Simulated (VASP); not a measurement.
# Co3Sn2S2: magnetic moments, functional by functional, part 2 of 2

How much do the magnetic moments of Co3Sn2S2 depend on the functional? The starting structure is a measured crystal structure from the Crystallography Open Database. The reference starts from ferromagnetic moments.

VASP 6.6.1.

Results so far: PBEsol 0.34 μB on Co; LDA 0.28 μB on Co; PBE 0.35 μB on Co.

### Step 5. Run with r2SCAN

Level of this step: r2SCAN, spin-polarised from a ferromagnetic start; plane waves and PAW (Sn_d, Co, S) (VASP).

r2SCAN adds the kinetic-energy density, costs more than a GGA and is run with LASPH.

Input file INCAR:

```
SYSTEM = Co3Sn2S2
PREC = Accurate
ENCUT = 400
EDIFF = 1E-06
NELM = 150
ISMEAR = 1
SIGMA = 0.15
LREAL = .FALSE.
ALGO = Normal
METAGGA = R2SCAN
LASPH = .TRUE.
NBANDS = 45
ISPIN = 2
MAGMOM = 0 0 2 2 2 0 0
LMAXMIX = 4
LORBIT = 11
LWAVE = .FALSE.
LCHARG = .FALSE.
KPAR = 4
```

Input file POSCAR:

```
Co3Sn2S2
1.0
    2.6786950000      1.5465452793      4.3758000000
   -2.6786950000      1.5465452793      4.3758000000
    0.0000000000     -3.0930905587      4.3758000000
Sn Co S
2 3 2
Direct
    0.0000000000      0.0000000000      0.0000000000
    0.5000000000      0.5000000000      0.5000000000
    0.0000000000      0.5000000000      0.0000000000
    0.5000000000      0.0000000000      0.0000000000
    0.0000000000      0.0000000000      0.5000000000
    0.7170000000      0.7170000000      0.7170000000
    0.2830000000      0.2830000000      0.2830000000
```

Input file KPOINTS:

```
Automatic mesh
0
Gamma
8 8 8
0 0 0
```

The projector-augmented-wave data sets are Sn_d, Co and S (PBE family, release 64).

Started as:

```bash
> mpirun -np 4 vasp_std
```

Log:

```text
[banner, memory and clock lines left out]
running    4 mpi-ranks, on    1 nodes
[...]
[... a notice as in an earlier step ...]

 LDA part: xc-table for (None), standard interpolation
 POSCAR, INCAR and KPOINTS ok, starting setup
[...]
entering main loop
       N       E                     dE             d eps       ncg     rms          rms(c)
DAV:   1     0.558342762453E+03    0.55834E+03   -0.25712E+04 11910   0.184E+03
DAV:   2    -0.182435009170E+02   -0.57659E+03   -0.55002E+03 11700   0.495E+02
DAV:   3    -0.114731202775E+03   -0.96488E+02   -0.92010E+02 12525   0.191E+02
DAV:   4    -0.120861944284E+03   -0.61307E+01   -0.60307E+01 13636   0.505E+01
[...]
DAV:  15    -0.107270373623E+03   -0.49486E-04   -0.57166E-05 14811   0.627E-02    0.229E-02
DAV:  16    -0.107270379212E+03   -0.55893E-05   -0.15384E-05 12224   0.322E-02    0.986E-03
DAV:  17    -0.107270379827E+03   -0.61564E-06   -0.14873E-06  8795   0.997E-03
   1 F= -.10727038E+03 E0= -.10727086E+03  d E =0.144196E-02  mag=     0.9969
```

Wall time 10 min (4 MPI ranks of Intel Xeon Platinum 8488C (Sapphire Rapids), shared host); peak memory 1.9 GiB.

OUTCAR, selected parts (step 5):

```text
  Total       -1.1275773     -1.1275773     -2.5141104     -0.0000000      0.0000000      0.0000000
  in kB      -16.6097192    -16.6097192    -37.0339726     -0.0000000      0.0000000      0.0000000
  external PRESSURE =     -23.4178037 kB  Pullay stress =       0.0000000 kB

 POSITION                                       TOTAL-FORCE (eV/Angst)
 -----------------------------------------------------------------------------------
      0.00000      0.00000      0.00000        -0.000000      0.000000      0.000000
      0.00000     -0.00000      6.56370        -0.000000      0.000000      0.000000
     -1.33935      0.77327      2.18790        -0.000000      0.000000      0.000000
      1.33935      0.77327      2.18790        -0.000000     -0.000000     -0.000000
      0.00000     -1.54655      2.18790         0.000000      0.000000     -0.000000
      0.00000     -0.00000      9.41235        -0.000000     -0.000000      0.747088
      0.00000     -0.00000      3.71505        -0.000000      0.000000     -0.747088
 -----------------------------------------------------------------------------------
    total drift:                               -0.000000      0.000000      0.000000

  FREE ENERGIE OF THE ION-ELECTRON SYSTEM (eV)
  ---------------------------------------------------
  free  energy   TOTEN  =      -107.2703798275 eV

  energy  without entropy=     -107.2718217847  energy(sigma->0) =     -107.27086048

 magnetization (x)
# of ion       s       p       d       tot
------------------------------------------
    1        0.003  -0.049  -0.010  -0.056
    2        0.012  -0.053  -0.010  -0.050
    3       -0.001  -0.016   0.445   0.428
    4       -0.001  -0.016   0.445   0.428
    5       -0.001  -0.016   0.445   0.428
    6       -0.002  -0.011   0.000  -0.013
    7       -0.002  -0.011   0.000  -0.013
--------------------------------------------------
tot          0.008  -0.170   1.315   1.153

[... 2 parts as in an earlier step ...]

[... 1 further part left out ...]
[key lines of the parts left out:]
E-fermi :   9.5799
```

r2SCAN: the moments inside the Co spheres have a mean size of 0.43 μB, and the cell carries 1.00 μB, with no gap.

### Step 6. Run with PBEsol + spin-orbit coupling

Spin-orbit coupling is switched on in this step. This run uses a 6×6×6 mesh.

Input file INCAR:

```
SYSTEM = Co3Sn2S2
PREC = Accurate
ENCUT = 400
EDIFF = 1E-06
NELM = 150
ISMEAR = 1
SIGMA = 0.15
LREAL = .FALSE.
ALGO = Normal
GGA = PS
LNONCOLLINEAR = .TRUE.
MAGMOM = 0 0 0 0 0 0 0 0 2 0 0 2 0 0 2 0 0 0 0 0 0
NBANDS = 82
GGA_COMPAT = .FALSE.
LASPH = .TRUE.
LSORBIT = .TRUE.
LORBMOM = .TRUE.
ISYM = -1
LMAXMIX = 4
LORBIT = 11
LWAVE = .FALSE.
LCHARG = .FALSE.
KPAR = 4
```

POSCAR is that of step 5.

Input file KPOINTS:

```
Automatic mesh
0
Gamma
6 6 6
0 0 0
```

Started as:

```bash
> mpirun -np 4 vasp_ncl
```

Log:

```text
[banner, memory and clock lines left out]
running    4 mpi-ranks, on    1 nodes
[...]
[... a notice as in an earlier step ...]

 LDA part: xc-table for (Slater+PW92), standard interpolation
 POSCAR, INCAR and KPOINTS ok, starting setup
[...]
entering main loop
       N       E                     dE             d eps       ncg     rms          rms(c)
DAV:   1     0.711277003187E+03    0.71128E+03   -0.24303E+04 36358   0.200E+03
DAV:   2     0.980092407930E+02   -0.61327E+03   -0.59281E+03 35424   0.582E+02
DAV:   3    -0.317593425715E+02   -0.12977E+03   -0.12263E+03 36214   0.237E+02
DAV:   4    -0.458727685244E+02   -0.14113E+02   -0.13654E+02 44532   0.782E+01
[...]
DAV:  26    -0.436555324407E+02    0.42763E-06   -0.33144E-05 32084   0.252E-02    0.240E-03
DAV:  27    -0.436555315886E+02    0.85213E-06   -0.14810E-05 32088   0.175E-02    0.129E-03
DAV:  28    -0.436555314805E+02    0.10807E-06   -0.42452E-06 32250   0.104E-02
   1 F= -.43655531E+02 E0= -.43658493E+02  d E =0.888488E-02  mag=     0.0006     0.0004     1.0142
```

The job ended after 39 min (4 MPI ranks; peak memory 6.8 GiB).

OUTCAR, selected parts (step 6):

```text
  Total       -3.6030285     -3.6030161     -4.1203429     -0.0000258     -0.0000097      0.0000124
  in kB      -53.0742245    -53.0740426    -60.6944973     -0.0003801     -0.0001431      0.0001833
  external PRESSURE =     -55.6142548 kB  Pullay stress =       0.0000000 kB

 POSITION                                       TOTAL-FORCE (eV/Angst)
 -----------------------------------------------------------------------------------
      0.00000      0.00000      0.00000        -0.000000      0.000000     -0.000000
      0.00000     -0.00000      6.56370         0.000000      0.000000      0.000000
     -1.33935      0.77327      2.18790        -0.000001     -0.000001     -0.000000
      1.33935      0.77327      2.18790        -0.000000     -0.000000     -0.000000
      0.00000     -1.54655      2.18790         0.000000     -0.000000     -0.000000
      0.00000     -0.00000      9.41235        -0.000004      0.000000      0.748338
      0.00000     -0.00000      3.71505         0.000004      0.000000     -0.748337
 -----------------------------------------------------------------------------------
    total drift:                               -0.000001     -0.000001     -0.000000

  FREE ENERGIE OF THE ION-ELECTRON SYSTEM (eV)
  ---------------------------------------------------
  free  energy   TOTEN  =       -43.6555314805 eV

  energy  without entropy=      -43.6644163629  energy(sigma->0) =      -43.65849311

 magnetization (x)
# of ion       s       p       d       tot
------------------------------------------
    1        0.000  -0.000  -0.000  -0.000
    2        0.000  -0.000  -0.000  -0.000
    3       -0.000  -0.000   0.007   0.007
    4        0.000   0.000  -0.006  -0.006
    5        0.000  -0.000   0.000   0.000
    6       -0.000   0.000   0.000   0.000
    7       -0.000   0.000   0.000   0.000
--------------------------------------------------
tot          0.000  -0.000   0.001   0.001

 magnetization (y)
# of ion       s       p       d       tot
------------------------------------------
    1        0.000  -0.000  -0.000  -0.000
    2        0.000  -0.000  -0.000  -0.000
    3        0.000   0.000  -0.004  -0.004
    4        0.000   0.000  -0.004  -0.004
    5       -0.000  -0.000   0.008   0.008
    6        0.000   0.000   0.000   0.000
    7       -0.000   0.000   0.000  -0.000
--------------------------------------------------
tot          0.000  -0.000   0.000   0.000

 magnetization (z)
# of ion       s       p       d       tot
------------------------------------------
    1        0.006  -0.021  -0.004  -0.018
    2        0.019  -0.025  -0.003  -0.009
    3       -0.000  -0.006   0.354   0.347
    4       -0.000  -0.006   0.354   0.347
    5       -0.000  -0.006   0.354   0.347
    6       -0.000   0.011   0.000   0.011
    7       -0.000   0.011   0.000   0.011
--------------------------------------------------
tot          0.023  -0.040   1.053   1.036

[... 1 part as in an earlier step ...]

[... 2 further parts left out ...]
[key lines of the parts left out:]
E-fermi :   9.5959
```

PBEsol + spin-orbit coupling: the moments inside the Co spheres have a mean size of 0.35 μB, and the cell carries 1.01 μB, with no gap.

### Step 7. Run with PBEsol from a ferrimagnetic start

Input file INCAR:

```
SYSTEM = Co3Sn2S2
PREC = Accurate
ENCUT = 400
EDIFF = 1E-06
NELM = 150
ISMEAR = 1
SIGMA = 0.15
LREAL = .FALSE.
ALGO = Normal
GGA = PS
NBANDS = 45
ISPIN = 2
MAGMOM = 0 0 2 -2 2 0 0
LMAXMIX = 4
LORBIT = 11
LWAVE = .FALSE.
LCHARG = .FALSE.
KPAR = 4
```

POSCAR is that of step 6.

Input file KPOINTS:

```
Automatic mesh
0
Gamma
8 8 8
0 0 0
```

Started as:

```bash
> mpirun -np 4 vasp_std
```

Log:

```text
[... set-up lines as in an earlier step ...]
 entering main loop
       N       E                     dE             d eps       ncg     rms          rms(c)
DAV:   1     0.612455706911E+03    0.61246E+03   -0.24795E+04 27573   0.179E+03
DAV:   2     0.519033894408E+02   -0.56055E+03   -0.53523E+03 27000   0.482E+02
DAV:   3    -0.404635231011E+02   -0.92367E+02   -0.88352E+02 28771   0.184E+02
DAV:   4    -0.463521906994E+02   -0.58887E+01   -0.57940E+01 31654   0.487E+01
[...]
DAV:  15    -0.435063595355E+02   -0.42143E-04   -0.16820E-04 30211   0.104E-01    0.411E-02
DAV:  16    -0.435063610111E+02   -0.14756E-05   -0.24280E-05 37387   0.448E-02    0.168E-02
DAV:  17    -0.435063618343E+02   -0.82316E-06   -0.69767E-06 26337   0.209E-02
   1 F= -.43506362E+02 E0= -.43508663E+02  d E =0.690359E-02  mag=     0.9972
```

Elapsed: 7.6 min, on 4 MPI ranks; peak memory 3.1 GiB; 30 min of CPU time.

From OUTCAR (step 7):

```text
  Total       -3.6523291     -3.6525890     -4.2066609      0.0002251     -0.0004609     -0.0007984
  in kB      -53.8004445    -53.8042725    -61.9660007      0.0033151     -0.0067897     -0.0117606
  external PRESSURE =     -56.5235726 kB  Pullay stress =       0.0000000 kB

 POSITION                                       TOTAL-FORCE (eV/Angst)
 -----------------------------------------------------------------------------------
      0.00000      0.00000      0.00000         0.000000      0.000000      0.000000
      0.00000     -0.00000      6.56370         0.000000      0.000000      0.000000
     -1.33935      0.77327      2.18790         0.000000      0.000000      0.000000
      1.33935      0.77327      2.18790         0.000000      0.000000      0.000000
      0.00000     -1.54655      2.18790         0.000000      0.000000      0.000000
      0.00000     -0.00000      9.41235         0.000235      0.000135      0.768791
      0.00000     -0.00000      3.71505        -0.000235     -0.000135     -0.768791
 -----------------------------------------------------------------------------------
    total drift:                               -0.000000      0.000000      0.000000

  FREE ENERGIE OF THE ION-ELECTRON SYSTEM (eV)
  ---------------------------------------------------
  free  energy   TOTEN  =       -43.5063618343 eV

  energy  without entropy=      -43.5132654208  energy(sigma->0) =      -43.50866303

 magnetization (x)
# of ion       s       p       d       tot
------------------------------------------
    1        0.007  -0.020  -0.004  -0.017
    2        0.018  -0.024  -0.003  -0.009
    3       -0.000  -0.005   0.346   0.341
    4       -0.000  -0.005   0.346   0.340
    5       -0.000  -0.005   0.346   0.341
    6       -0.001   0.011   0.000   0.011
    7       -0.001   0.011   0.000   0.011
--------------------------------------------------
tot          0.022  -0.038   1.032   1.017

[... 1 part as in an earlier step ...]

[... 2 further parts left out ...]
[key lines of the parts left out:]
E-fermi :   9.6070
```

PBEsol from a ferrimagnetic start: the moments inside the Co spheres have a mean size of 0.34 μB, and the cell carries 1.00 μB, with no gap. Against the ferromagnetic start the energy is +0.0 meV an atom.

### Step 8. The runs compared

```tsv
run	mean size of the moment on Co (μB)	cell (μB)	gap on the mesh (eV)	core minutes
PBEsol	0.34	1.0	none	12.4
LDA	0.28	0.84	none	13.7
PBE	0.35	1.02	none	13.7
r2SCAN	0.43	1.0	none	40.0
PBEsol + spin-orbit coupling	0.35	1.01	none	157.0
PBEsol from a ferrimagnetic start	0.34	1.0	none	30.5
```

Core minutes are wall time times ranks of the run shown, on a shared host.

### Step 9. Results

```json
{"mean size of the moment on Co, PBEsol": "0.34 μB", "mean size of the moment on Co, LDA": "0.28 μB", "mean size of the moment on Co, PBE": "0.35 μB", "mean size of the moment on Co, r2SCAN": "0.43 μB", "mean size of the moment on Co, PBEsol + spin-orbit coupling": "0.35 μB", "mean size of the moment on Co, PBEsol from a ferrimagnetic start": "0.34 μB"}
```

In words: From the same magnetic start, the Co moment of Co3Sn2S2 lies between 0.28 μB (LDA) and 0.43 μB (r2SCAN). With PBEsol both magnetic starts reached the same state. LASPH is on in some of these runs and off in others, which adds a little to the differences. Not all runs use one mesh, which bears on small differences. Orbital moments aren't included. Moments are counted inside the PAW spheres, so the part between the atoms is missing from them. The magnetic order was set by hand and not searched for; longer or canted orders weren't tried. Further runs on this material are not shown.

[Lines on the potential files, build, host, timing and source positions are cut from VASP's logs without a mark.]

[Logs are printed without paths, hosts, clocks, repeated set-up lines and the standing remarks that a program may print on its own settings, such as how far it seeks lower states.]

[Hosts, paths, dates, database ids (printed as entryN), source tags and the programs' standing remarks are cut or masked in the printed files.]
